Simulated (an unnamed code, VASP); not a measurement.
# Cross-check of WS2 (Tungstenite) between VASP and the unnamed code, part 3 of 3

Wanted: the spread between two codes on one cell, functional and k mesh. The cell is taken from a series of runs on this material, whose earlier steps may have relaxed, scaled, displaced or heated it; both programs get it as it stands.

VASP 6.6.1 and the unnamed code.

So far: The structure; the unnamed code: zone-centre phonons, PBE; VASP: zone-centre phonons, PBE.

## Step 3: VASP: zone-centre phonons, PBE (continued)

Level of this step: PBE, no spin polarisation; plane waves and PAW (W, S) (VASP).

Numbers of over 12 decimals in the logs are rounded to 6 here.

From OUTCAR (step 3):

```text
ion  position               nearest neighbor table
   1  0.333  0.667  0.250-   4 2.42   6 2.42   4 2.42   6 2.42   4 2.42   6 2.42
   2  0.667  0.333  0.750-   3 2.42   5 2.42   3 2.42   5 2.42   3 2.42   5 2.42
   3  0.333  0.667  0.644-   2 2.42   2 2.42   2 2.42
   4  0.667  0.333  0.144-   1 2.42   1 2.42   1 2.42
   5  0.333  0.667  0.856-   2 2.42   2 2.42   2 2.42
   6  0.667  0.333  0.356-   1 2.42   1 2.42   1 2.42

  LATTYP: Found a hexagonal cell.
 ALAT       =     3.1878313964
 C/A-ratio  =     4.6521174898

 Subroutine GETGRP returns: Found 24 space group operations
 (whereof 12 operations were pure point group operations)

The static configuration has the point symmetry D_3d.
 The point group associated with its full space group is D_6h.

 Found     24 irreducible k-points:

   k-points           NKPTS =     24   k-points in BZ     NKDIM =     24   number of bands    NBANDS=     24

   dimension x,y,z NGX =    28 NGY =   28 NGZ =  120
   dimension x,y,z NGXF=    56 NGYF=   56 NGZF=  240

   ENCUT  =  600.0 eV  44.10 Ry    6.64 a.u.   6.37  6.37 29.62*2*pi/ulx,y,z

   NELECT =      36.0000    total number of electrons

 k-points in reciprocal lattice and weights: Automatic mesh
   0.00000000  0.00000000  0.00000000       0.006
   0.11111111  0.00000000  0.00000000       0.037
   0.22222222  0.00000000  0.00000000       0.037
   0.33333333  0.00000000  0.00000000       0.037
   0.44444444  0.00000000  0.00000000       0.037
   0.11111111  0.11111111  0.00000000       0.037
   0.22222222  0.11111111  0.00000000       0.074
   0.33333333  0.11111111  0.00000000       0.074
   0.44444444  0.11111111  0.00000000       0.037
[...]
0.33333333  0.22222222  0.50000000       0.074
   0.33333333  0.33333333  0.50000000       0.012

 average (electrostatic) potential at core
       1 -42.1123       2 -42.1123       3 -87.8135       4 -87.8135       5 -87.8135
       6 -87.8135

  Total       -0.4892730     -0.4892730     -0.4214340      0.0000000      0.0000000      0.0000000
  in kB       -6.0061264     -6.0061264     -5.1733612      0.0000000      0.0000000      0.0000000
  external PRESSURE =      -5.7285380 kB  Pullay stress =       0.0000000 kB

  energy-cutoff  :      600.00
  volume of cell :      130.52
      direct lattice vectors                 reciprocal lattice vectors
     3.187831396  0.000000000  0.000000000     0.313692876  0.181110667  0.000000000
    -1.593915698  2.760742972  0.000000000     0.000000000  0.362221333  0.000000000
     0.000000000  0.000000000 14.830166194     0.000000000  0.000000000  0.067430128

 POSITION                                       TOTAL-FORCE (eV/Angst)
[...]
2     0.00000     0.26584    -0.00000
    3    -0.00000     0.00000     0.08095

 Eigenvectors and eigenvalues of the dynamical matrix
 ----------------------------------------------------

   1 f  =   12.790586 THz    80.365624 2PiTHz  426.648036 cm-1    52.897591 meV
             X         Y         Z           dx          dy          dz
      0.000000  1.840495  3.707542    -0.000000   -0.000000   -0.359278
      1.593916  0.920248 11.122625     0.000000    0.000000    0.359278
      0.000000  1.840495  9.551510    -0.000000   -0.000000   -0.430650
      1.593916  0.920248  2.136427    -0.000000    0.000000    0.430650
      0.000000  1.840495 12.693739    -0.000000   -0.000000   -0.430650
      1.593916  0.920248  5.278656     0.000000   -0.000000    0.430650

   2 f  =   12.778701 THz    80.290943 2PiTHz  426.251568 cm-1    52.848435 meV
             X         Y         Z           dx          dy          dz
      0.000000  1.840495  3.707542    -0.000000    0.000000   -0.359632
      1.593916  0.920248 11.122625    -0.000000   -0.000000   -0.359632
      0.000000  1.840495  9.551510     0.000000    0.000000    0.430503
      1.593916  0.920248  2.136427     0.000000   -0.000000    0.430503
      0.000000  1.840495 12.693739     0.000000    0.000000    0.430503
      1.593916  0.920248  5.278656     0.000000   -0.000000    0.430503

   3 f  =   12.373248 THz    77.743407 2PiTHz  412.727114 cm-1    51.171617 meV
             X         Y         Z           dx          dy          dz
      0.000000  1.840495  3.707542     0.000000   -0.000000    0.000000
      1.593916  0.920248 11.122625     0.000000   -0.000000    0.000000
      0.000000  1.840495  9.551510    -0.000000    0.000000    0.500000
      1.593916  0.920248  2.136427    -0.000000    0.000000   -0.500000
      0.000000  1.840495 12.693739    -0.000000    0.000000   -0.500000
      1.593916  0.920248  5.278656    -0.000000    0.000000    0.500000

   4 f  =   12.277326 THz    77.140717 2PiTHz  409.527528 cm-1    50.774919 meV
             X         Y         Z           dx          dy          dz
      0.000000  1.840495  3.707542    -0.000000    0.000000   -0.000000
      1.593916  0.920248 11.122625     0.000000   -0.000000    0.000000
      0.000000  1.840495  9.551510    -0.000000    0.000000    0.500000
      1.593916  0.920248  2.136427     0.000000   -0.000000    0.500000
      0.000000  1.840495 12.693739    -0.000000    0.000000   -0.500000
      1.593916  0.920248  5.278656     0.000000   -0.000000   -0.500000

   5 f  =   10.358169 THz    65.082293 2PiTHz  345.511314 cm-1    42.837924 meV
             X         Y         Z           dx          dy          dz
      0.000000  1.840495  3.707542    -0.000003   -0.359636    0.000000
      1.593916  0.920248 11.122625     0.000003    0.359636    0.000000
      0.000000  1.840495  9.551510    -0.000003   -0.430501    0.000000
      1.593916  0.920248  2.136427     0.000003    0.430501    0.000000
      0.000000  1.840495 12.693739    -0.000003   -0.430501    0.000000
      1.593916  0.920248  5.278656     0.000003    0.430501   -0.000000

   6 f  =   10.358169 THz    65.082293 2PiTHz  345.511314 cm-1    42.837924 meV
             X         Y         Z           dx          dy          dz
      0.000000  1.840495  3.707542    -0.359636    0.000003    0.000000
      1.593916  0.920248 11.122625     0.359636   -0.000003   -0.000000
      0.000000  1.840495  9.551510    -0.430501    0.000003   -0.000000
      1.593916  0.920248  2.136427     0.430501   -0.000003   -0.000000
      0.000000  1.840495 12.693739    -0.430501    0.000003   -0.000000
      1.593916  0.920248  5.278656     0.430501   -0.000003    0.000000

   7 f  =   10.356430 THz    65.071369 2PiTHz  345.453319 cm-1    42.830734 meV
             X         Y         Z           dx          dy          dz
      0.000000  1.840495  3.707542    -0.000003   -0.359618    0.000000
      1.593916  0.920248 11.122625    -0.000003   -0.359618   -0.000000
      0.000000  1.840495  9.551510     0.000004    0.430509   -0.000000
      1.593916  0.920248  2.136427     0.000004    0.430509    0.000000
      0.000000  1.840495 12.693739     0.000004    0.430509   -0.000000
      1.593916  0.920248  5.278656     0.000004    0.430509   -0.000000

   8 f  =   10.356430 THz    65.071369 2PiTHz  345.453319 cm-1    42.830734 meV
             X         Y         Z           dx          dy          dz
      0.000000  1.840495  3.707542     0.359618   -0.000003   -0.000000
      1.593916  0.920248 11.122625     0.359618   -0.000003   -0.000000
      0.000000  1.840495  9.551510    -0.430509    0.000004    0.000000
      1.593916  0.920248  2.136427    -0.430509    0.000004    0.000000
      0.000000  1.840495 12.693739    -0.430509    0.000004    0.000000
      1.593916  0.920248  5.278656    -0.430509    0.000004   -0.000000

   9 f  =    8.627415 THz    54.207647 2PiTHz  287.779586 cm-1    35.680105 meV
             X         Y         Z           dx          dy          dz
      0.000000  1.840495  3.707542     0.000000    0.000000   -0.000000
      1.593916  0.920248 11.122625     0.000000    0.000000    0.000000
      0.000000  1.840495  9.551510    -0.000001    0.500000    0.000000
      1.593916  0.920248  2.136427    -0.000001    0.500000   -0.000000
      0.000000  1.840495 12.693739     0.000001   -0.500000    0.000000
      1.593916  0.920248  5.278656     0.000001   -0.500000    0.000000

  10 f  =    8.627415 THz    54.207647 2PiTHz  287.779586 cm-1    35.680105 meV
             X         Y         Z           dx          dy          dz
      0.000000  1.840495  3.707542     0.000000    0.000000   -0.000000
      1.593916  0.920248 11.122625    -0.000000    0.000000   -0.000000
      0.000000  1.840495  9.551510     0.500000    0.000001    0.000000
      1.593916  0.920248  2.136427     0.500000    0.000001    0.000000
      0.000000  1.840495 12.693739    -0.500000   -0.000001   -0.000000
      1.593916  0.920248  5.278656    -0.500000   -0.000001   -0.000000

  11 f  =    8.624161 THz    54.187199 2PiTHz  287.671034 cm-1    35.666646 meV
             X         Y         Z           dx          dy          dz
      0.000000  1.840495  3.707542    -0.000000    0.000000   -0.000000
      1.593916  0.920248 11.122625    -0.000000   -0.000000   -0.000000
      0.000000  1.840495  9.551510    -0.000000   -0.500000   -0.000000
      1.593916  0.920248  2.136427     0.000000    0.500000   -0.000000
      0.000000  1.840495 12.693739     0.000000    0.500000   -0.000000
      1.593916  0.920248  5.278656    -0.000000   -0.500000    0.000000

  12 f  =    8.624161 THz    54.187199 2PiTHz  287.671034 cm-1    35.666646 meV
             X         Y         Z           dx          dy          dz
      0.000000  1.840495  3.707542     0.000000    0.000000    0.000000
      1.593916  0.920248 11.122625    -0.000000    0.000000    0.000000
      0.000000  1.840495  9.551510     0.500000   -0.000000    0.000000
      1.593916  0.920248  2.136427    -0.500000    0.000000   -0.000000
      0.000000  1.840495 12.693739    -0.500000    0.000000    0.000000
      1.593916  0.920248  5.278656     0.500000   -0.000000    0.000000

  13 f  =    0.296043 THz     1.860091 2PiTHz    9.874922 cm-1     1.224334 meV
             X         Y         Z           dx          dy          dz
      0.000000  1.840495  3.707542     0.000000   -0.000000    0.609032
      1.593916  0.920248 11.122625     0.000000    0.000000   -0.609032
      0.000000  1.840495  9.551510     0.000000    0.000000   -0.254048
      1.593916  0.920248  2.136427     0.000000   -0.000000    0.254048
      0.000000  1.840495 12.693739     0.000000    0.000000   -0.254048
      1.593916  0.920248  5.278656     0.000000   -0.000000    0.254048
    [... 43 further lines ...]
      0.000000  1.840495 12.693739     0.000000   -0.000000   -0.254298
      1.593916  0.920248  5.278656     0.000000   -0.000000   -0.254298

 MACROSCOPIC STATIC DIELECTRIC TENSOR IONIC CONTRIBUTION
 ------------------------------------------------------
           0.037563     0.000000    -0.000000
           0.000000     0.037563     0.000000
          -0.000000     0.000000     0.002287
 ------------------------------------------------------

 ELASTIC MODULI CONTR FROM IONIC RELAXATION (kBar)
 Direction    XX          YY          ZZ          XY          YZ          ZX
 --------------------------------------------------------------------------------
 XX        -358.6582   -273.5655   -870.9594      0.0000     -0.0000      0.0000
 YY        -273.5655   -358.6582   -870.9594     -0.0000     -0.0000     -0.0000
 ZZ        -870.9594   -870.9594  -2399.6893     -0.0000     -0.0000      0.0000
 XY           0.0000     -0.0000     -0.0000    -42.5463     -0.0000      0.0000
 YZ          -0.0000     -0.0000     -0.0000     -0.0000  -1232.8779      0.0000
 ZX           0.0000     -0.0000      0.0000      0.0000      0.0000  -1039.1856
 --------------------------------------------------------------------------------

 PIEZOELECTRIC TENSOR IONIC CONTR  for field in x, y, z        (C/m^2)
          XX          YY          ZZ          XY          YZ          ZX
  --------------------------------------------------------------------------------
  x    -0.00000     0.00000     0.00000    -0.00000     0.00000    -0.00000
  y    -0.00000     0.00000    -0.00000    -0.00000    -0.00000    -0.00000
  z    -0.00000    -0.00000    -0.00000    -0.00000    -0.00000     0.00000
```

This run has no spin polarisation, so a moment on W, if there is one, isn't seen. The data set W keeps the semicore shell frozen, which is cheaper and a little less accurate.

## Step 4: Comparison

Known differences besides the potentials themselves: fixed occupations in the unnamed code, narrow Gaussian smearing in VASP; VASP's response is taken on the typed mesh, the unnamed code refines its own for the field response alone; the data sets hold 52 valence electrons in the unnamed code (on its default PAW (the set named soft_2) files) and 36 in VASP; the cutoff is 420 eV in the unnamed code and 600 eV in VASP. Total energies have different zeros and are not compared.

The two programs side by side:

```csv
quantity,unnamed code,VASP,difference
ε∞ xx,11.65,11.73,-0.64 %
ε∞ yy,11.65,11.73,-0.64 %
ε∞ zz,3.27,3.27,-0.02 %
Born charge of W1 (mean of the diagonal) (e),-0.39,-0.41,+0.02
Born charge of S3 (mean of the diagonal) (e),0.19,0.20,-0.01
optical mode 1 to 2 (cm⁻¹),3.5,1.6,+1.8
optical mode 3 (cm⁻¹),7.5,9.9,-2.3
optical mode 4 to 7 (cm⁻¹),286.5,287.7,-0.41 %
optical mode 8 to 11 (cm⁻¹),344.2,345.5,-0.36 %
optical mode 12 (cm⁻¹),406.6,409.5,-0.72 %
optical mode 13 (cm⁻¹),406.7,412.7,-1.46 %
optical mode 14 (cm⁻¹),425.4,426.3,-0.21 %
optical mode 15 (cm⁻¹),425.6,426.6,-0.23 %
```

Modes are paired by rising frequency, not by their patterns, so a pair may set unlike modes beside each other; they are those without the splitting of longitudinal modes.

## Step 5: Summary of results

| Property | Result |
| --- | --- |
| r.m.s. difference of the optical zone-centre modes, each program's sorted by frequency (zone-centre phonons, PBE) | 2.2 cm⁻¹ |
| difference in optical mode 13 (zone-centre phonons, PBE) | -1.5 % |

The r.m.s. difference of the optical zone-centre modes, each program's sorted by frequency is 2.2 cm⁻¹ (zone-centre phonons, PBE). The data sets hold unlike numbers of valence electrons (52 in the unnamed code and 36 in VASP), so part of the differences may come from the potentials. Among the rows given in per cent, the largest difference of the zone-centre phonons, PBE pair is in optical mode 13, -1.5 %. Such differences can come from data sets, numerical settings and the points named under the comparisons, not from the functional's error against experiment.

Measured cost of the runs behind these results (PBE, WS2, 6 atoms, k-mesh 9×9×2), on shared hosts:

| program | run | cutoff | hardware | wall time |
| --- | --- | --- | --- | --- |
| VASP | DFPT phonons and dielectric response | 600 eV | 2 MPI ranks of AMD EPYC 9R45 (Zen 5) | not given |
| unnamed code | DFPT phonons | 420 eV | 4 threads of Arm Neoverse N1 | 2.4 min |

[Lines on the potential files, build, host, timing and source positions are cut from VASP's logs without a mark.]

[Logs are printed without paths, hosts, clocks, repeated set-up lines and the standing remarks that a program may print on its own settings, such as how far it seeks lower states.]

[Hosts, paths, dates, database ids (printed as entryN), source tags and the programs' standing remarks are cut or masked in the printed files.]

[VASP runs that did not converge can be left out without a line of their own.]
